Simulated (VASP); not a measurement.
# TiPd3 (Pm-3m) in VASP: further runs

TiPd3 is run at these levels: PBEsol, BLYP+D3(BJ), r2SCAN; tasks: single point.

Everything below comes from runs of VASP 6.6.1. Logs are shortened: lines on timing, memory, paths and dates and some standing lists are left out, and cuts for length are marked.

### Step 1. The cell of the first run

Symmetry: Pm-3m, No. 221, cubic system. Conventional cell: a = 3.868 Å, b = 3.868 Å, c = 3.868 Å, α = 90.00°, β = 90.00°, γ = 90.00°. Ti (site symmetry m-3m) has 12 Pd at 2.74 Å within 3.6 Å. Pd (site symmetry 4/mmm) has 4 Ti at 2.74 Å and 8 Pd at 2.74 Å within 3.6 Å.

### Step 2. Single point, PBEsol

Input file INCAR:

```
PREC     = Accurate       # precision mode
ENCUT    = 520            # plane-wave cutoff, eV
EDIFF    = 1E-6           # SCF threshold, eV
ISMEAR   = -1             # smearing method
SIGMA    = 0.1            # smearing width, eV
LREAL    = False          # projectors in reciprocal space
LASPH    = True           # aspherical terms in the spheres
NELM     = 100            # most SCF steps
ALGO     = Normal         # electronic algorithm
ISIF     = 2              # what is computed and relaxed
LWAVE    = False          # write WAVECAR
LCHARG   = False          # write CHGCAR
GGA      = PS             # functional
NBANDS   = 29             # bands
```

Input file KPOINTS:

```
Automatic mesh
0
Gamma
  6 6 6
```

Input file POSCAR:

```
TiPd3
1.0
    3.8681650620      0.0000000000      0.0000000000
    0.0000000000      3.8681650620      0.0000000000
    0.0000000000      0.0000000000      3.8681650620
Ti Pd
1 3
Direct
    0.0000000000      0.0000000000      0.0000000000
    0.0000000000      0.5000000000      0.5000000000
    0.5000000000      0.0000000000      0.5000000000
    0.5000000000      0.5000000000      0.0000000000
```

Potentials or basis: VASP PAW PBE potentials, release 64 (Ti_sv, Pd).

Command:

```
$ cat potpaw_PBE.64/Ti_sv/POTCAR potpaw_PBE.64/Pd/POTCAR > POTCAR
$ mpirun -np 1 vasp_std > vasp.out
```

OUTCAR:

```text
PREC = Accurate
   ENCUT = 520
   EDIFF = 1E-6
   ISMEAR = -1
   LREAL = False
   LASPH = True
   NELM = 100
   ISIF = 2
   GGA = PS

 ion  position               nearest neighbor table
   1  0.000  0.000  0.000-   2 2.74   3 2.74   4 2.74   2 2.74   3 2.74   2 2.74   4 2.74   2 2.74
                             3 2.74   4 2.74   3 2.74   4 2.74
   2  0.000  0.500  0.500-   1 2.74   3 2.74   4 2.74   1 2.74   4 2.74   1 2.74   3 2.74   1 2.74
                             3 2.74   4 2.74   4 2.74   3 2.74
   3  0.500  0.000  0.500-   1 2.74   2 2.74   4 2.74   1 2.74   4 2.74   2 2.74   4 2.74   4 2.74
                             1 2.74   2 2.74   1 2.74   2 2.74
   4  0.500  0.500  0.000-   1 2.74   2 2.74   3 2.74   2 2.74   3 2.74   1 2.74   3 2.74   3 2.74
                             1 2.74   2 2.74   2 2.74   1 2.74

  LATTYP: Found a simple cubic cell.
 ALAT       =     3.8681650620

  Lattice vectors:

 A1 = (   3.8681650620,   0.0000000000,   0.0000000000)
 A2 = (   0.0000000000,   3.8681650620,   0.0000000000)
 A3 = (   0.0000000000,   0.0000000000,   3.8681650620)

Analysis of symmetry for initial positions (statically):
=====================================================================
 Subroutine PRICEL returns:
 Original cell was already a primitive cell.

 Routine SETGRP: Setting up the symmetry group for a
 simple cubic supercell.

 Subroutine GETGRP returns: Found 48 space group operations
 (whereof 48 operations were pure point group operations)
 out of a pool of 48 trial point group operations.

The static configuration has the point symmetry O_h .

Analysis of symmetry for dynamics (positions and initial velocities):
=====================================================================
 Subroutine PRICEL returns:
 Original cell was already a primitive cell.

 Routine SETGRP: Setting up the symmetry group for a
 simple cubic supercell.

 Subroutine GETGRP returns: Found 48 space group operations
 (whereof 48 operations were pure point group operations)
 out of a pool of 48 trial point group operations.

The dynamic configuration has the point symmetry O_h .

 Subroutine INISYM returns: Found 48 space group operations
 (whereof 48 operations are pure point group operations),
 and found     1 'primitive' translations

----------------------------------------------------------------------------------------

                                     Primitive cell

  volume of cell :      57.8782

  direct lattice vectors                    reciprocal lattice vectors
     3.868165062  0.000000000  0.000000000     0.258520509  0.000000000  0.000000000
     0.000000000  3.868165062  0.000000000     0.000000000  0.258520509  0.000000000
     0.000000000  0.000000000  3.868165062     0.000000000  0.000000000  0.258520509

  length of vectors
     3.868165062  3.868165062  3.868165062     0.258520509  0.258520509  0.258520509

  position of ions in fractional coordinates (direct lattice)
     0.000000000  0.000000000  0.000000000
     0.000000000  0.500000000  0.500000000
     0.500000000  0.000000000  0.500000000
     0.500000000  0.500000000  0.000000000

  ion indices of the primitive-cell ions
   primitive index   ion index
                 1           1
                 2           2
                 3           3
                 4           4

----------------------------------------------------------------------------------------

 KPOINTS: Automatic mesh

Automatic generation of k-mesh.
 Grid dimensions read from file:
 generate k-points for:    6    6    6

 Generating k-lattice:

  Cartesian coordinates                     Fractional coordinates (reciprocal lattice)
     0.043086751  0.000000000  0.000000000     0.166666667  0.000000000  0.000000000
     0.000000000  0.043086751  0.000000000     0.000000000  0.166666667  0.000000000
     0.000000000  0.000000000  0.043086751     0.000000000  0.000000000  0.166666667

  Length of vectors
     0.043086751  0.043086751  0.043086751

  Shift w.r.t. Gamma in fractional coordinates (k-lattice)
     0.000000000  0.000000000  0.000000000

 Subroutine IBZKPT returns following result:
 ===========================================

 Found     20 irreducible k-points:

 Following reciprocal coordinates:
            Coordinates               Weight
  0.000000  0.000000  0.000000      1.000000
  0.166667  0.000000  0.000000      6.000000
  0.333333  0.000000  0.000000      6.000000
  0.500000  0.000000  0.000000      3.000000
  0.166667  0.166667  0.000000     12.000000
  0.333333  0.166667  0.000000     24.000000
[... 12 lines left out ...]
  0.500000  0.500000  0.333333      6.000000
  0.500000  0.500000  0.500000      1.000000
   k-points           NKPTS =     20   k-points in BZ     NKDIM =     20   number of bands    NBANDS=     29
   number of dos      NEDOS =    301   number of ions     NIONS =      4
   total plane-waves  NPLWV =  27000
   dimension x,y,z NGX =    30 NGY =   30 NGZ =   30
   dimension x,y,z NGXF=    60 NGYF=   60 NGZF=   60
   ions per type =               1   3
   NGX,Y,Z   is equivalent  to a cutoff of  12.89, 12.89, 12.89 a.u.
   NGXF,Y,Z  is equivalent  to a cutoff of  25.79, 25.79, 25.79 a.u.
 SYSTEM =  unknown system
   PREC   = accura    normal or accurate (medium, high low for compatibility)
   ISTART =      0    job   : 0-new  1-cont  2-samecut
   ICHARG =      2    charge: 1-file 2-atom 10-const
   ISPIN  =      1    spin polarized calculation?
   LNONCOLLINEAR =      F non collinear calculations
   LSORBIT =      F    spin-orbit coupling
   LASPH  =      T    aspherical Exc in radial PAW
   ENCUT  =  520.0 eV  38.22 Ry    6.18 a.u.   7.19  7.19  7.19*2*pi/ulx,y,z
   NELM   =    100;   NELMIN=  2; NELMDL= -5     # of ELM steps
   EDIFF  = 0.1E-05   stopping-criterion for ELM
   LREAL  =      F    real-space projection
   EDIFFG = 0.1E-04   stopping-criterion for IOM
   NSW    =      0    number of steps for IOM
   IBRION =     -1    ionic relax: 0-MD 1-quasi-New 2-CG
   NFREE  =      0    steps in history (QN), initial steepest desc. (CG)
   ISIF   =      2    stress and relaxation
   ISYM   =      2    0-nonsym 1-usesym 2-fastsym
   POTIM  = 0.5000    time-step for ionic-motion
   TEBEG  =    0.0;   TEEND  =   0.0 temperature during run
   PSTRESS=    0.0 pullay stress
   NELECT =      42.0000    total number of electrons
   NUPDOWN=      -1.0000    fix difference up-down
   EMIN   =  10.00;   EMAX   =-10.00  energy-range for DOS
   EFERMI =   0.00;   METHOD = LEGACY
   ISMEAR =    -1;   SIGMA  =   0.10  broadening in eV -4-tet -1-fermi 0-gaus
   EFERMI_NEDOS =   21; number of points for ismear=-14 and -15
   IALGO  =     38    algorithm
   IMIX   =      4    mixing-type and parameters
     AMIX     =   0.40;   BMIX     =  1.00
     AMIX_MAG =   1.60;   BMIX_MAG =  1.00
  volume/ion in A,a.u.               =      14.47        97.65
  Fermi-wavevector in a.u.,A,eV,Ry     =   1.471136  2.780045 29.446303  2.164242
  Thomas-Fermi vector in A             =   2.586309
   LORBIT       =      0    0 simple, 1 ext, 2 COOP (PROOUT), +10 PAW based schemes
   GGA     = PS    functional components
   LHFCALC =     F    Hartree Fock is set to
   AEXX    =    0.0000 exact exchange contribution
   IVDW    =     0    specifies the selected vdW correction
   LEPSILON=     F    determine dielectric tensor
   LRPA    =     F    only Hartree local field effects (RPA)
 non-spin polarized calculation
  energy-cutoff  :      520.00
  volume of cell :       57.88
 maximum number of plane-waves:      1596
 NGX is ok and might be reduce to    30
   NGX = 15   NGY = 15   NGZ = 15

 number of electron      42.0000014 magnetization

 Free energy of the ion-electron system (eV)
  ---------------------------------------------------
  ext. energy  EPLUGINS =         0.00000000
  ---------------------------------------------------
  free energy    TOTEN  =       -28.95637511 eV

  energy without entropy =      -28.90094691  energy(sigma->0) =      -28.92866101

 E-fermi :  10.9077     XC(G=0): -13.2747

 val. band max:       10.8564065744   @ k =   0.5000   0.0000   0.0000
 cond. band min:      10.9110069422   @ k =   0.1667   0.1667   0.0000
 fundamental gap:      0.0546003678
 Fermi energy:        10.9077108330

 k-point     1 :       0.0000    0.0000    0.0000
  band No.  band energies     occupation
      1     -46.9428      2.00000
      2     -23.2542      2.00000
      3     -23.2542      2.00000
      4     -23.2542      2.00000
      5       2.8469      2.00000
      6       4.5919      2.00000
[... 21 lines left out ...]
     28      13.3909      0.00000
     29      20.9767      0.00000

 k-point     2 :       0.1667    0.0000    0.0000
  band No.  band energies     occupation
      1     -46.9424      2.00000
      2     -23.2609      2.00000
      3     -23.2551      2.00000
      4     -23.2551      2.00000
      5       3.1881      2.00000
      6       4.7883      2.00000
[... 21 lines left out ...]
     28      14.8829      0.00000
     29      20.8422      0.00000

 k-point     3 :       0.3333    0.0000    0.0000
  band No.  band energies     occupation
      1     -46.9415      2.00000
      2     -23.2742      2.00000
      3     -23.2568      2.00000
      4     -23.2568      2.00000
      5       4.1022      2.00000
      6       5.2252      2.00000
[... 21 lines left out ...]
     28      17.0083      0.00000
     29      20.5110      0.00000

 k-point     4 :       0.5000    0.0000    0.0000
  band No.  band energies     occupation
      1     -46.9411      2.00000
      2     -23.2809      2.00000
      3     -23.2577      2.00000
      4     -23.2577      2.00000
      5       4.8819      2.00000
      6       5.3377      2.00000
[... 469 lines left out ...]
     28      13.9918      0.00000
     29      17.7891      0.00000

 k-point    19 :       0.5000    0.5000    0.3333
  band No.  band energies     occupation
      1     -46.9404      2.00000
      2     -23.2698      2.00000
      3     -23.2698      2.00000
      4     -23.2664      2.00000
      5       4.9188      2.00000
      6       5.1035      2.00000
[... 21 lines left out ...]
     28      13.1238      0.00000
     29      18.4259      0.00000

 k-point    20 :       0.5000    0.5000    0.5000
  band No.  band energies     occupation
      1     -46.9404      2.00000
      2     -23.2682      2.00000
      3     -23.2682      2.00000
      4     -23.2682      2.00000
      5       4.7254      2.00000
      6       4.9227      2.00000
[... 21 lines left out ...]
     28      12.3646      0.00000
     29      17.8610      0.00000

------------------------ aborting loop because EDIFF is reached ----------------------------------------

  FORCE on cell =-STRESS in cart. coord.  units (eV):
  Direction    XX          YY          ZZ          XY          YZ          ZX
  --------------------------------------------------------------------------------------
  -------------------------------------------------------------------------------------
  Total       -0.0642802     -0.0642802     -0.0642802      0.0000000     -0.0000000     -0.0000000
  in kB       -1.7793955     -1.7793955     -1.7793955      0.0000000     -0.0000000     -0.0000000
  external PRESSURE =      -1.7793955 kB  Pullay stress =       0.0000000 kB

 VOLUME and BASIS-vectors are now :
 -----------------------------------------------------------------------------
  energy-cutoff  :      520.00
  volume of cell :       57.88
      direct lattice vectors                 reciprocal lattice vectors
     3.868165062  0.000000000  0.000000000     0.258520509  0.000000000  0.000000000
     0.000000000  3.868165062  0.000000000     0.000000000  0.258520509  0.000000000
     0.000000000  0.000000000  3.868165062     0.000000000  0.000000000  0.258520509

 POSITION                                       TOTAL-FORCE (eV/Angst)
 -----------------------------------------------------------------------------------
      0.00000      0.00000      0.00000         0.000000      0.000000      0.000000
      0.00000      1.93408      1.93408         0.000000      0.000000      0.000000
      1.93408      0.00000      1.93408         0.000000      0.000000      0.000000
      1.93408      1.93408      0.00000         0.000000      0.000000      0.000000
 -----------------------------------------------------------------------------------
    total drift:                                0.000000      0.000000     -0.000000

  FREE ENERGIE OF THE ION-ELECTRON SYSTEM (eV)
  ---------------------------------------------------
  free  energy   TOTEN  =       -28.9563751115 eV

  energy  without entropy=      -28.9009469113  energy(sigma->0) =      -28.92866101
```

Run time: 24 s. Hardware: 1 thread of Intel Xeon Platinum 8488C (Sapphire Rapids), shared host; peak memory 0.18 GiB.

What came out:

| Quantity | Value |
| --- | --- |
| Free energy | -28.9564 eV |
| Pressure | -0.2 GPa |
| Band gap on the k mesh | zero (band 21 reaches 12.14 eV, above the bottom of band 22 at 10.86 eV) |

Caveat: the PAW data sets were made with another functional, which shifts forces and pressure a little.

### Step 3. Single point, BLYP+D3(BJ)

Input file INCAR:

```
SYSTEM = TiPd3
PREC     = Accurate       ! precision mode
ENCUT    = 520            ! plane-wave cutoff, eV
EDIFF    = 1E-6           ! SCF threshold, eV
ISMEAR   = -1             ! smearing method
SIGMA    = 0.1            ! smearing width, eV
LREAL    = .False.        ! projectors in reciprocal space
LASPH    = .True.         ! aspherical terms in the spheres
NELM     = 80             ! most SCF steps
ALGO     = Normal         ! electronic algorithm
ISIF     = 2              ! what is computed and relaxed
LWAVE    = .False.        ! write WAVECAR
LCHARG   = .False.        ! write CHGCAR
GGA      = B5             ! functional
ALDAX    = 1.0          
AGGAX    = 1.0          
AGGAC    = 1.0          
ALDAC    = 0.0          
IVDW     = 12             ! dispersion correction
VDW_S6   = 1.0          
VDW_S8   = 2.6996       
VDW_A1   = 0.4298       
VDW_A2   = 4.2359       
NBANDS   = 29             ! bands
```

Input file KPOINTS:

```
regular mesh
0
Gamma
  6 6 6
  0 0 0
```

Input file POSCAR:

```
TiPd3
1.0
    3.8675915970      0.0000000000      0.0000000000
    0.0000000000      3.8675915970      0.0000000000
    0.0000000000      0.0000000000      3.8675915970
Ti Pd
1 3
Direct
    0.0000000000      0.0000000000      0.0000000000
    0.0000000000      0.5000000000      0.5000000000
    0.5000000000      0.0000000000      0.5000000000
    0.5000000000      0.5000000000      0.0000000000
```

Potentials or basis: VASP PAW PBE potentials, release 64 (Ti_sv, Pd).

Command:

```
$ cat potpaw_PBE.64/Ti_sv/POTCAR potpaw_PBE.64/Pd/POTCAR > POTCAR
$ mpirun -np 1 vasp_std > vasp.out
```

It took 38 s on 1 thread of Intel Xeon Platinum 8488C (Sapphire Rapids), shared host; peak memory 0.19 GiB.

It converged, with:

* Free energy: -28.4592 eV
* Pressure: 0.5 GPa
* Band gap on the k mesh: zero (band 21 reaches 12.79 eV, above the bottom of band 22 at 11.50 eV)
* Dispersion energy per atom: -1.599 eV

Levels at points of the mesh, in eV from the Fermi level:
| k point | band 17 | band 18 | band 19 | band 20 | band 21 | band 22 | band 23 | band 24 | band 25 | band 26 |
| --- | --- | --- | --- | --- | --- | --- | --- | --- | --- | --- |
| (0.00, 0.00, 0.00) | -1.07 | -0.56 | -0.56 | -0.56 | 1.19 | 1.19 | 1.79 | 1.79 | 1.79 | 2.74 |
| (0.50, 0.00, 0.00) | -2.56 | -2.42 | -2.41 | -1.60 | -0.56 | -0.09 | -0.09 | 0.62 | 0.67 | 1.74 |
| (0.50, 0.50, 0.00) | -2.86 | -2.86 | -2.38 | -2.20 | -1.96 | 0.25 | 0.25 | 0.53 | 1.59 | 1.59 |
| (0.50, 0.50, 0.50) | -0.95 | -0.95 | -0.95 | 0.35 | 0.35 | 0.35 | 0.45 | 0.98 | 0.98 | 0.98 |

Caveat: the PAW data sets were made with another functional, which shifts forces and pressure a little; pairwise dispersion overbinds metals, which lowers pressure and volume.

### Step 4. Single point, r2SCAN

This run uses another cell than the first one, of 14.76 Å³/atom, 1.020 times its volume.

Input file POSCAR:

```
TiPd3
1.0
    3.8937376247      0.0000000000      0.0000000000
    0.0000000000      3.8937376247      0.0000000000
    0.0000000000      0.0000000000      3.8937376247
Ti Pd
1 3
Direct
    0.0000000000      0.0000000000      0.0000000000
    0.0000000000      0.5000000000      0.5000000000
    0.5000000000      0.0000000000      0.5000000000
    0.5000000000      0.5000000000      0.0000000000
```

Input file INCAR.step1:

```
SYSTEM = TiPd3
PREC = Accurate ; ENCUT = 520
ISMEAR = -1 ; SIGMA = 0.1
LREAL = .False. ; LASPH = .True.
NELM = 80 ; NBANDS = 29
GGA = PE ; ALGO = Normal
EDIFF = 1E-4 ; LWAVE = .True.
LCHARG = .False.
```

Input file INCAR.step2:

```
SYSTEM = TiPd3
PREC = Accurate ; ENCUT = 520
EDIFF = 1E-6 ; ISMEAR = -1
SIGMA = 0.1 ; LREAL = .False.
LASPH = .True. ; NELM = 80
ALGO = Normal ; ISIF = 2
LWAVE = .False. ; LCHARG = .False.
METAGGA = R2SCAN ; LMIXTAU = .True.
NBANDS = 29 ; ISTART = 1
```

KPOINTS is that of step 3.

Command:

```
$ cat potpaw_PBE.64/Ti_sv/POTCAR potpaw_PBE.64/Pd/POTCAR > POTCAR
$ cp INCAR.step1 INCAR
$ mpirun -np 1 vasp_std > vasp.out
$ cp INCAR.step2 INCAR
$ mpirun -np 1 vasp_std > vasp.out
```

Run time: 87 s. Hardware: 1 thread of Intel Xeon Platinum 8488C (Sapphire Rapids), shared host; peak memory 0.19 GiB.

Results (log left out):

| Property | Result |
| --- | --- |
| Free energy | -84.4744 eV |
| Pressure | 0.8 GPa |
| Band gap on the k mesh | zero (band 21 reaches 11.98 eV, above the bottom of band 22 at 10.65 eV) |

Levels at points of the mesh, in eV from the Fermi level:
| k point | band 17 | band 18 | band 19 | band 20 | band 21 | band 22 | band 23 | band 24 | band 25 | band 26 |
| --- | --- | --- | --- | --- | --- | --- | --- | --- | --- | --- |
| (0.00, 0.00, 0.00) | -1.15 | -0.64 | -0.64 | -0.64 | 1.27 | 1.27 | 1.83 | 1.83 | 1.83 | 2.60 |
| (0.50, 0.00, 0.00) | -2.65 | -2.52 | -2.49 | -1.69 | -0.64 | -0.06 | -0.06 | 0.68 | 0.79 | 1.78 |
| (0.50, 0.50, 0.00) | -2.95 | -2.95 | -2.48 | -2.26 | -2.08 | 0.29 | 0.29 | 0.67 | 1.48 | 1.48 |
| (0.50, 0.50, 0.50) | -1.03 | -1.03 | -1.03 | 0.03 | 0.03 | 0.03 | 0.37 | 1.00 | 1.00 | 1.00 |

Caveat: the PAW data sets were made with another functional, which shifts forces and pressure a little.

### Step 5. Summary

| level | cell | gap on the mesh (eV) | pressure (GPa) |
| --- | --- | --- | --- |
| PBEsol | a = 3.868 Å, 4 atoms | none | -0.2 |
| BLYP+D3(BJ) | a = 3.868 Å, 4 atoms | none | 0.5 |
| r2SCAN | a = 3.894 Å, 4 atoms | none | 0.8 |

Alike in all rows: task single point; potentials or basis VASP PAW PBE potentials, release 64 (Ti_sv, Pd); no spin polarisation; k mesh 6 × 6 × 6; cutoff (eV) 520; smearing fermi-dirac 0.1 eV.

Caveats: the PAW data sets were made with another functional, which shifts forces and pressure a little; pairwise dispersion overbinds metals, which lowers pressure and volume (some runs).

Absolute energies hang on the potentials; compare differences alone.
